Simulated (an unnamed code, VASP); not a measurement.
# SnO2 (Cassiterite): VASP beside the unnamed code

One calculation is typed for both programs; each brings its own data sets and cutoff. How far apart do they land? The cell is taken from a series of VASP runs on this material, whose earlier steps may have relaxed, scaled or displaced it; both programs get it as it stands.

Method: plane waves, with VASP 6.6.1 beside it; zone-centre phonons at LDA and relaxation of cell and atoms at r2SCAN, in the unnamed code.

### Step 1. The starting structure

Symmetry: P4_2/mnm, No. 136, tetragonal system. The conventional cell has a = 4.738 Å, b = 4.738 Å, c = 3.187 Å, α = 90.00°, β = 90.00°, γ = 90.00°. Sn has 6 O at 2.05 to 2.06 Å nearest. O has 3 Sn at 2.05 to 2.06 Å nearest. Farther neighbours and most contacts between anions are not listed.

### Step 2. VASP: zone-centre phonons, LDA

Second derivatives magnify differences that forces hide, and they need a tight electronic threshold.

Lines of VASP's logs that name or quote its potential files are left out.

INCAR reads:

```
SYSTEM = SnO2
PREC = Accurate
ENCUT = 520
EDIFF = 1E-08
NELM = 100
ISMEAR = 0
SIGMA = 0.03
LREAL = .FALSE.
ALGO = Normal
GGA = CA
NBANDS = 32
LORBIT = 11
LWAVE = .FALSE.
LCHARG = .FALSE.
KPAR = 8
IBRION = 6
NFREE = 2
POTIM = 0.015
NSW = 1
ISIF = 2
```

POSCAR reads:

```
SnO2
1.0
    4.7380000000      0.0000000000      0.0000000000
    0.0000000000      4.7380000000      0.0000000000
    0.0000000000      0.0000000000      3.1865000000
Sn O
2 4
Direct
    0.5000000000      0.5000000000      0.5000000000
    0.0000000000      0.0000000000      0.0000000000
    0.8059365171      0.1940634829      0.5000000000
    0.6940634829      0.6940634829      0.0000000000
    0.1940634829      0.8059365171      0.5000000000
    0.3059365171      0.3059365171      0.0000000000
```

KPOINTS reads:

```
Automatic mesh
0
Gamma
6 6 6
0 0 0
```

PAW data sets: Sn_d and O (LDA family, release 64).

Launch:

```
mpirun -np 8 vasp_std
```

Numbers of over 12 decimals in the logs are rounded to 6 here.

The program printed:

```text
[banner, memory and clock lines left out]
running    8 mpi-ranks, on    1 nodes
 distrk:  each k-point on    1 cores,    8 groups
 distr:  one band on    1 cores,    1 groups

 POSCAR found type information on POSCAR SnO
 POSCAR found :  2 types and       6 ions
|                                                                             |
|           W    W    AA    RRRRR   N    N  II  N    N   GGGG   !!!           |
|           W    W   A  A   R    R  NN   N  II  NN   N  G    G  !!!           |
|           W    W  A    A  R    R  N N  N  II  N N  N  G       !!!           |
|           W WW W  AAAAAA  RRRRR   N  N N  II  N  N N  G  GGG   !            |
|           WW  WW  A    A  R   R   N   NN  II  N   NN  G    G                |
|           W    W  A    A  R    R  N    N  II  N    N   GGGG   !!!           |
|                                                                             |
|     For optimal performance we recommend to set                             |
|       NCORE = 2 up to number-of-cores-per-socket                            |
|     NCORE specifies how many cores store one orbital (NPAR=cpu/NCORE).      |
|     This setting can greatly improve the performance of VASP for DFT.       |
|     The default, NCORE=1 might be grossly inefficient on modern             |
|     multi-core architectures or massively parallel machines. Do your        |
|     Unfortunately you need to use the default for GW and RPA                |
|     calculations (for HF NCORE is supported but not extensively tested      |
|     yet).                                                                   |
|                                                                             |

 LDA part: xc-table for (Slater(with rela. corr.)+CA(PZ))
 , standard interpolation
 POSCAR, INCAR and KPOINTS ok, starting setup
 FFT: planning ... GRIDC
 FFT: planning ... GRID_SOFT
 FFT: planning ... GRID
 WAVECAR not read
 entering main loop
       N       E                     dE             d eps       ncg     rms          rms(c)
DAV:   1     0.625133706217E+03    0.62513E+03   -0.26285E+04  2824   0.255E+03
DAV:   2     0.464714931452E+02   -0.57866E+03   -0.55486E+03  2856   0.671E+02
DAV:   3    -0.440623385592E+02   -0.90534E+02   -0.89476E+02  2984   0.220E+02
DAV:   4    -0.483031143497E+02   -0.42408E+01   -0.42266E+01  3072   0.528E+01
DAV:   5    -0.484388718900E+02   -0.13576E+00   -0.13570E+00  3288   0.953E+00    0.158E+01
DAV:   6    -0.423344819825E+02    0.61044E+01   -0.22087E+01  4120   0.701E+01    0.615E+00
DAV:   7    -0.423736624459E+02   -0.39180E-01   -0.21168E+00  2912   0.840E+00    0.325E+00
DAV:   8    -0.422974214546E+02    0.76241E-01   -0.29681E-01  3976   0.523E+00    0.755E-01
DAV:   9    -0.422802639925E+02    0.17157E-01   -0.68805E-02  4048   0.386E+00    0.135E-01
DAV:  10    -0.422804042389E+02   -0.14025E-03   -0.47153E-03  3672   0.605E-01    0.481E-02
DAV:  11    -0.422804106602E+02   -0.64213E-05   -0.23930E-04  4064   0.209E-01    0.216E-02
DAV:  12    -0.422804143917E+02   -0.37315E-05   -0.24267E-05  3432   0.434E-02    0.155E-02
DAV:  13    -0.422804104793E+02    0.39124E-05   -0.14460E-05  4176   0.486E-02    0.175E-03
DAV:  14    -0.422804105882E+02   -0.10893E-06   -0.14503E-06  3072   0.921E-03    0.811E-04
DAV:  15    -0.422804105936E+02   -0.53706E-08   -0.74226E-08  3456   0.215E-03
   1 F= -.42280411E+02 E0= -.42280411E+02  d E =-.123551E-27
[... from here on, the cycles between the ionic steps are left out ...]
   2 F= -.42277677E+02 E0= -.42277677E+02  d E =-.120646E-22
   3 F= -.42277677E+02 E0= -.42277677E+02  d E =-.120605E-22
   4 F= -.42278128E+02 E0= -.42278128E+02  d E =-.225248E-23
   5 F= -.42278128E+02 E0= -.42278128E+02  d E =-.225994E-23
   6 F= -.42278893E+02 E0= -.42278893E+02  d E =-.363161E-27
   7 F= -.42278880E+02 E0= -.42278880E+02  d E =-.335638E-21
   8 F= -.42278929E+02 E0= -.42278929E+02  d E =-.580452E-23
 Finite differences progress:
  Degree of freedom:   4/  4
  Displacement:        1/  2
  Total:               7/  8
 bond charge predicted
       N       E                     dE             d eps       ncg     rms          rms(c)
DAV:   1    -0.422748805054E+02    0.40484E-02   -0.39055E+00  4424   0.107E+01    0.267E-01
DAV:   2    -0.422795362969E+02   -0.46558E-02   -0.58832E-02  5440   0.167E+00    0.145E-01
DAV:   3    -0.422789838353E+02    0.55246E-03   -0.15653E-03  5368   0.330E-01    0.564E-02
DAV:   4    -0.422789263310E+02    0.57504E-04   -0.47852E-04  5792   0.164E-01    0.192E-02
DAV:   5    -0.422789297158E+02   -0.33848E-05   -0.66643E-05  4944   0.582E-02    0.119E-02
DAV:   6    -0.422789292141E+02    0.50163E-06   -0.28445E-06  5960   0.163E-02    0.426E-03
DAV:   7    -0.422789288706E+02    0.34355E-06   -0.99834E-07  5320   0.941E-03    0.565E-04
DAV:   8    -0.422789288955E+02   -0.24942E-07   -0.26666E-07  5352   0.337E-03    0.505E-04
DAV:   9    -0.422789288944E+02    0.11205E-08   -0.76558E-09  3392   0.855E-04
   9 F= -.42278929E+02 E0= -.42278929E+02  d E =-.579382E-23
 Finite differences progress:
  Degree of freedom:   4/  4
  Displacement:        2/  2
  Total:               8/  8
```

Hardware: 8 MPI ranks of Intel Xeon Platinum 8259CL at 2.50GHz (Skylake/Cascade Lake), shared host.

Parts of OUTCAR (step 2):

```text
ion  position               nearest neighbor table
   1  0.500  0.500  0.500-   3 2.05   5 2.05   4 2.06   6 2.06   4 2.06   6 2.06   2 3.71   2 3.71
                             2 3.71   2 3.71   2 3.71   2 3.71   2 3.71   2 3.71
   2  0.000  0.000  0.000-   4 2.05   6 2.05   5 2.06   3 2.06   3 2.06   5 2.06   1 3.71   1 3.71
                             1 3.71   1 3.71   1 3.71   1 3.71   1 3.71   1 3.71
   3  0.806  0.194  0.500-   1 2.05   2 2.06   2 2.06
   4  0.694  0.694  0.000-   2 2.05   1 2.06   1 2.06
   5  0.194  0.806  0.500-   1 2.05   2 2.06   2 2.06
   6  0.306  0.306  0.000-   2 2.05   1 2.06   1 2.06

  LATTYP: Found a simple tetragonal cell.
 ALAT       =     4.7380000000
 C/A-ratio  =     0.6725411566

 Subroutine GETGRP returns: Found 16 space group operations
 (whereof  8 operations were pure point group operations)

The static configuration has the point symmetry D_2h.
 The point group associated with its full space group is D_4h.

 Found     40 irreducible k-points:

   k-points           NKPTS =     40   k-points in BZ     NKDIM =     40   number of bands    NBANDS=     32

   dimension x,y,z NGX =    36 NGY =   36 NGZ =   24
   dimension x,y,z NGXF=    72 NGYF=   72 NGZF=   48

   ENCUT  =  520.0 eV  38.22 Ry    6.18 a.u.   8.81  8.81  5.92*2*pi/ulx,y,z

   NELECT =      52.0000    total number of electrons

 k-points in reciprocal lattice and weights: Automatic mesh
   0.00000000  0.00000000  0.00000000       0.005
   0.16666667  0.00000000  0.00000000       0.019
   0.33333333  0.00000000  0.00000000       0.019
   0.50000000  0.00000000  0.00000000       0.009
   0.16666667  0.16666667  0.00000000       0.019
   0.33333333  0.16666667  0.00000000       0.037
   0.50000000  0.16666667  0.00000000       0.019
   0.33333333  0.33333333  0.00000000       0.019
   0.50000000  0.33333333  0.00000000       0.019
[...]
0.50000000  0.33333333  0.50000000       0.019
   0.50000000  0.50000000  0.50000000       0.005

 average (electrostatic) potential at core
       1 -99.2044       2 -99.2042       3 -68.9954       4 -68.9956       5 -68.9957
       6 -68.9956

 E-fermi :   6.0690

 k-point     1 :       0.0000    0.0000    0.0000
  band No.  band energies     occupation
    ...
     22       4.5975      2.00000
     23       4.5977      2.00000
     24       5.0586      2.00000
     25       5.0589      2.00000
     26       5.8699      2.00000
     27       7.0139      0.00000
     28      11.8274      0.00000
     29      11.9461      0.00000
     30      11.9461      0.00000
     31      15.9368      0.00000
    ...

 k-point     2 :       0.1667    0.0000    0.0000
  band No.  band energies     occupation
    ...
     22       4.5064      2.00000
     23       4.6045      2.00000
     24       4.6203      2.00000
     25       5.0789      2.00000
     26       5.7248      2.00000
     27       7.7082      0.00000
     28      11.5939      0.00000
     29      12.0639      0.00000
     30      12.2074      0.00000
     31      16.2215      0.00000
    ...

 k-point     3 :       0.3333    0.0000    0.0000
  band No.  band energies     occupation
    ...
     22       4.1869      2.00000
     23       4.6212      2.00000
     24       4.6425      2.00000
     25       5.1312      2.00000
     26       5.4138      2.00000
     27       8.9531      0.00000
     28      11.0860      0.00000
     29      12.4083      0.00000
     30      12.5752      0.00000
     31      16.5788      0.00000
    ...

  FREE ENERGIE OF THE ION-ELECTRON SYSTEM (eV)
  ---------------------------------------------------
  free  energy   TOTEN  =       -42.2789288944 eV

  energy  without entropy=      -42.2789288944  energy(sigma->0) =      -42.27892889

 Eigenvectors and eigenvalues of the dynamical matrix
 ----------------------------------------------------

   1 f  =   22.584321 THz   141.901473 2PiTHz  753.331854 cm-1    93.401204 meV
             X         Y         Z           dx          dy          dz
      2.369000  2.369000  1.593250    -0.000000   -0.000000    0.000000
      0.000000  0.000000  0.000000     0.000000   -0.000000    0.000000
      3.818527  0.919473  1.593250     0.353553   -0.353553    0.000000
      3.288473  3.288473  0.000000     0.353553    0.353553    0.000000
      0.919473  3.818527  1.593250    -0.353553    0.353553    0.000000
      1.449527  1.449527  0.000000    -0.353553   -0.353553   -0.000000

   2 f  =   18.767981 THz   117.922700 2PiTHz  626.032449 cm-1    77.618096 meV
             X         Y         Z           dx          dy          dz
      2.369000  2.369000  1.593250     0.000000    0.000000   -0.000000
      0.000000  0.000000  0.000000     0.000000    0.000000    0.000000
      3.818527  0.919473  1.593250     0.353553   -0.353553   -0.000000
      3.288473  3.288473  0.000000    -0.353553   -0.353553    0.000000
      0.919473  3.818527  1.593250    -0.353553    0.353553   -0.000000
      1.449527  1.449527  0.000000     0.353553    0.353553    0.000000

   3 f  =   17.958092 THz   112.834021 2PiTHz  599.017478 cm-1    74.268668 meV
             X         Y         Z           dx          dy          dz
      2.369000  2.369000  1.593250     0.158530    0.168942    0.000000
      0.000000  0.000000  0.000000     0.103656    0.118972   -0.000000
      3.818527  0.919473  1.593250     0.117344    0.073395    0.000000
      3.288473  3.288473  0.000000    -0.474310   -0.465390   -0.000000
      0.919473  3.818527  1.593250     0.117344    0.073395    0.000000
      1.449527  1.449527  0.000000    -0.474310   -0.465390   -0.000000

   4 f  =   17.958092 THz   112.834021 2PiTHz  599.017478 cm-1    74.268668 meV
             X         Y         Z           dx          dy          dz
      2.369000  2.369000  1.593250     0.118972   -0.103656   -0.000000
      0.000000  0.000000  0.000000     0.168942   -0.158530   -0.000000
      3.818527  0.919473  1.593250    -0.465390    0.474310    0.000000
      3.288473  3.288473  0.000000     0.073395   -0.117344    0.000000
      0.919473  3.818527  1.593250    -0.465390    0.474310   -0.000000
      1.449527  1.449527  0.000000     0.073395   -0.117344    0.000000

   5 f  =   16.806455 THz   105.598070 2PiTHz  560.602992 cm-1    69.505881 meV
             X         Y         Z           dx          dy          dz
      2.369000  2.369000  1.593250     0.000000    0.000000   -0.208755
      0.000000  0.000000  0.000000     0.000000    0.000000    0.208755
      3.818527  0.919473  1.593250     0.000000    0.000000   -0.477714
      3.288473  3.288473  0.000000    -0.000000   -0.000000    0.477714
      0.919473  3.818527  1.593250     0.000000   -0.000000   -0.477714
      1.449527  1.449527  0.000000    -0.000000   -0.000000    0.477714

   6 f  =   14.019426 THz    88.086650 2PiTHz  467.637707 cm-1    57.979660 meV
             X         Y         Z           dx          dy          dz
      2.369000  2.369000  1.593250    -0.000000    0.000000    0.000000
      0.000000  0.000000  0.000000    -0.000000   -0.000000    0.000000
      3.818527  0.919473  1.593250     0.000000    0.000000    0.700797
      3.288473  3.288473  0.000000     0.000000   -0.000000    0.094251
      0.919473  3.818527  1.593250    -0.000000   -0.000000   -0.700797
      1.449527  1.449527  0.000000     0.000000    0.000000   -0.094251

   7 f  =   14.019426 THz    88.086650 2PiTHz  467.637707 cm-1    57.979660 meV
             X         Y         Z           dx          dy          dz
      2.369000  2.369000  1.593250    -0.000000   -0.000000    0.000000
      0.000000  0.000000  0.000000    -0.000000   -0.000000    0.000000
      3.818527  0.919473  1.593250     0.000000   -0.000000    0.094251
      3.288473  3.288473  0.000000     0.000000   -0.000000   -0.700797
      0.919473  3.818527  1.593250    -0.000000   -0.000000   -0.094251
      1.449527  1.449527  0.000000     0.000000    0.000000    0.700797

   8 f  =   13.929546 THz    87.521917 2PiTHz  464.639634 cm-1    57.607947 meV
             X         Y         Z           dx          dy          dz
      2.369000  2.369000  1.593250    -0.000000    0.000000   -0.326114
      0.000000  0.000000  0.000000    -0.000000    0.000000   -0.326114
      3.818527  0.919473  1.593250    -0.000000   -0.000000    0.443649
      3.288473  3.288473  0.000000     0.000000    0.000000    0.443649
      0.919473  3.818527  1.593250     0.000000    0.000000    0.443649
      1.449527  1.449527  0.000000    -0.000000    0.000000    0.443649

   9 f  =   10.407695 THz    65.393475 2PiTHz  347.163331 cm-1    43.042748 meV
             X         Y         Z           dx          dy          dz
      2.369000  2.369000  1.593250     0.000000   -0.000000    0.000000
      0.000000  0.000000  0.000000     0.000000    0.000000    0.000000
      3.818527  0.919473  1.593250    -0.353553   -0.353553    0.000000
      3.288473  3.288473  0.000000    -0.353553    0.353553   -0.000000
      0.919473  3.818527  1.593250     0.353553    0.353553   -0.000000
      1.449527  1.449527  0.000000     0.353553   -0.353553    0.000000

  10 f  =    8.395876 THz    52.752842 2PiTHz  280.056264 cm-1    34.722536 meV
             X         Y         Z           dx          dy          dz
      2.369000  2.369000  1.593250    -0.066700    0.672467   -0.000000
      0.000000  0.000000  0.000000    -0.105748   -0.677456    0.000000
      3.818527  0.919473  1.593250     0.119205    0.070758   -0.000000
      3.288473  3.288473  0.000000     0.115307   -0.063974   -0.000000
      0.919473  3.818527  1.593250     0.119205    0.070758    0.000000
      1.449527  1.449527  0.000000     0.115307   -0.063974    0.000000

  11 f  =    8.395876 THz    52.752842 2PiTHz  280.056264 cm-1    34.722536 meV
             X         Y         Z           dx          dy          dz
      2.369000  2.369000  1.593250     0.677456   -0.105748   -0.000000
      0.000000  0.000000  0.000000    -0.672467   -0.066700    0.000000
      3.818527  0.919473  1.593250     0.063974    0.115307   -0.000000
      3.288473  3.288473  0.000000    -0.070758    0.119205   -0.000000
      0.919473  3.818527  1.593250     0.063974    0.115307    0.000000
      1.449527  1.449527  0.000000    -0.070758    0.119205   -0.000000

  12 f  =    6.719085 THz    42.217258 2PiTHz  224.124562 cm-1    27.787892 meV
             X         Y         Z           dx          dy          dz
      2.369000  2.369000  1.593250    -0.320741   -0.320774    0.000000
      0.000000  0.000000  0.000000    -0.028445   -0.028819    0.000000
      3.818527  0.919473  1.593250     0.444049    0.444085   -0.000000
      3.288473  3.288473  0.000000     0.030596    0.031113   -0.000000
      0.919473  3.818527  1.593250     0.444049    0.444085    0.000000
      1.449527  1.449527  0.000000     0.030596    0.031113    0.000000

  13 f  =    6.719085 THz    42.217258 2PiTHz  224.124562 cm-1    27.787892 meV
             X         Y         Z           dx          dy          dz
      2.369000  2.369000  1.593250     0.028819   -0.028445   -0.000000
      0.000000  0.000000  0.000000     0.320774   -0.320741   -0.000000
      3.818527  0.919473  1.593250    -0.031113    0.030596   -0.000000
      3.288473  3.288473  0.000000    -0.444085    0.444049   -0.000000
      0.919473  3.818527  1.593250    -0.031113    0.030596   -0.000000
      1.449527  1.449527  0.000000    -0.444085    0.444049   -0.000000
    [... 42 further lines ...]
      3.288473  3.288473  0.000000     0.000000    0.000000   -0.230598
      0.919473  3.818527  1.593250     0.000000    0.000000   -0.230598
      1.449527  1.449527  0.000000     0.000000    0.000000   -0.230598

 ELASTIC MODULI CONTR FROM IONIC RELAXATION (kBar)
 Direction    XX          YY          ZZ          XY          YZ          ZX
 --------------------------------------------------------------------------------
 XX         -76.3772     56.2948    -46.9145      0.0000      0.0000      0.0000
 YY          56.2948    -76.3772    -46.9145      0.0000     -0.0000      0.0000
 ZZ         -46.9145    -46.9145   -219.1929      0.0000     -0.0000      0.0000
 XY           0.0000     -0.0000      0.0000    -28.3593     -0.0000     -0.0000
 YZ           0.0000     -0.0000     -0.0000     -0.0000   -224.5777     -0.0000
 ZX           0.0000      0.0000      0.0000     -0.0000     -0.0000   -224.5776
 --------------------------------------------------------------------------------

 total charge
# of ion       s       p       d       tot
------------------------------------------
    1        0.894   1.125  10.389  12.408
    2        0.894   1.125  10.389  12.408
    3        1.549   3.493   0.000   5.042
    4        1.549   3.493   0.000   5.042
    5        1.549   3.493   0.000   5.042
    6        1.549   3.493   0.000   5.042
--------------------------------------------------
tot          7.984  16.224  20.779  44.987

[... 1 further part left out ...]
```

CONTCAR:

```
SnO2
   1.00000000000000
     4.7380000000000004    0.0000000000000000    0.0000000000000000
     0.0000000000000000    4.7380000000000004    0.0000000000000000
     0.0000000000000000    0.0000000000000000    3.1865000000000001
  Sn              O
     2     4
Direct
     0.5000000000000000    0.5000000000000000    0.5000000000000000
     0.0000000000000000    0.0000000000000000    0.0000000000000000
     0.8059365171000010    0.1940634828999990    0.4952926408284953
     0.6940634828999990    0.6940634828999990    0.0000000000000000
     0.1940634828999990    0.8059365171000010    0.5000000000000000
     0.3059365171000010    0.3059365171000010    0.0000000000000000
```

The last energy, forces, stress and levels in OUTCAR belong to the last displaced cell, not to the cell of POSCAR.

(Part 1 of 2 ends here.)

[Lines on the potential files, build, host, timing and source positions are cut from VASP's logs without a mark.]

[Logs are printed without paths, hosts, clocks, repeated set-up lines and the standing remarks that a program may print on its own settings, such as how far it seeks lower states.]

[Hosts, paths, dates, database ids (printed as entryN), source tags and the programs' standing remarks are cut or masked in the printed files.]
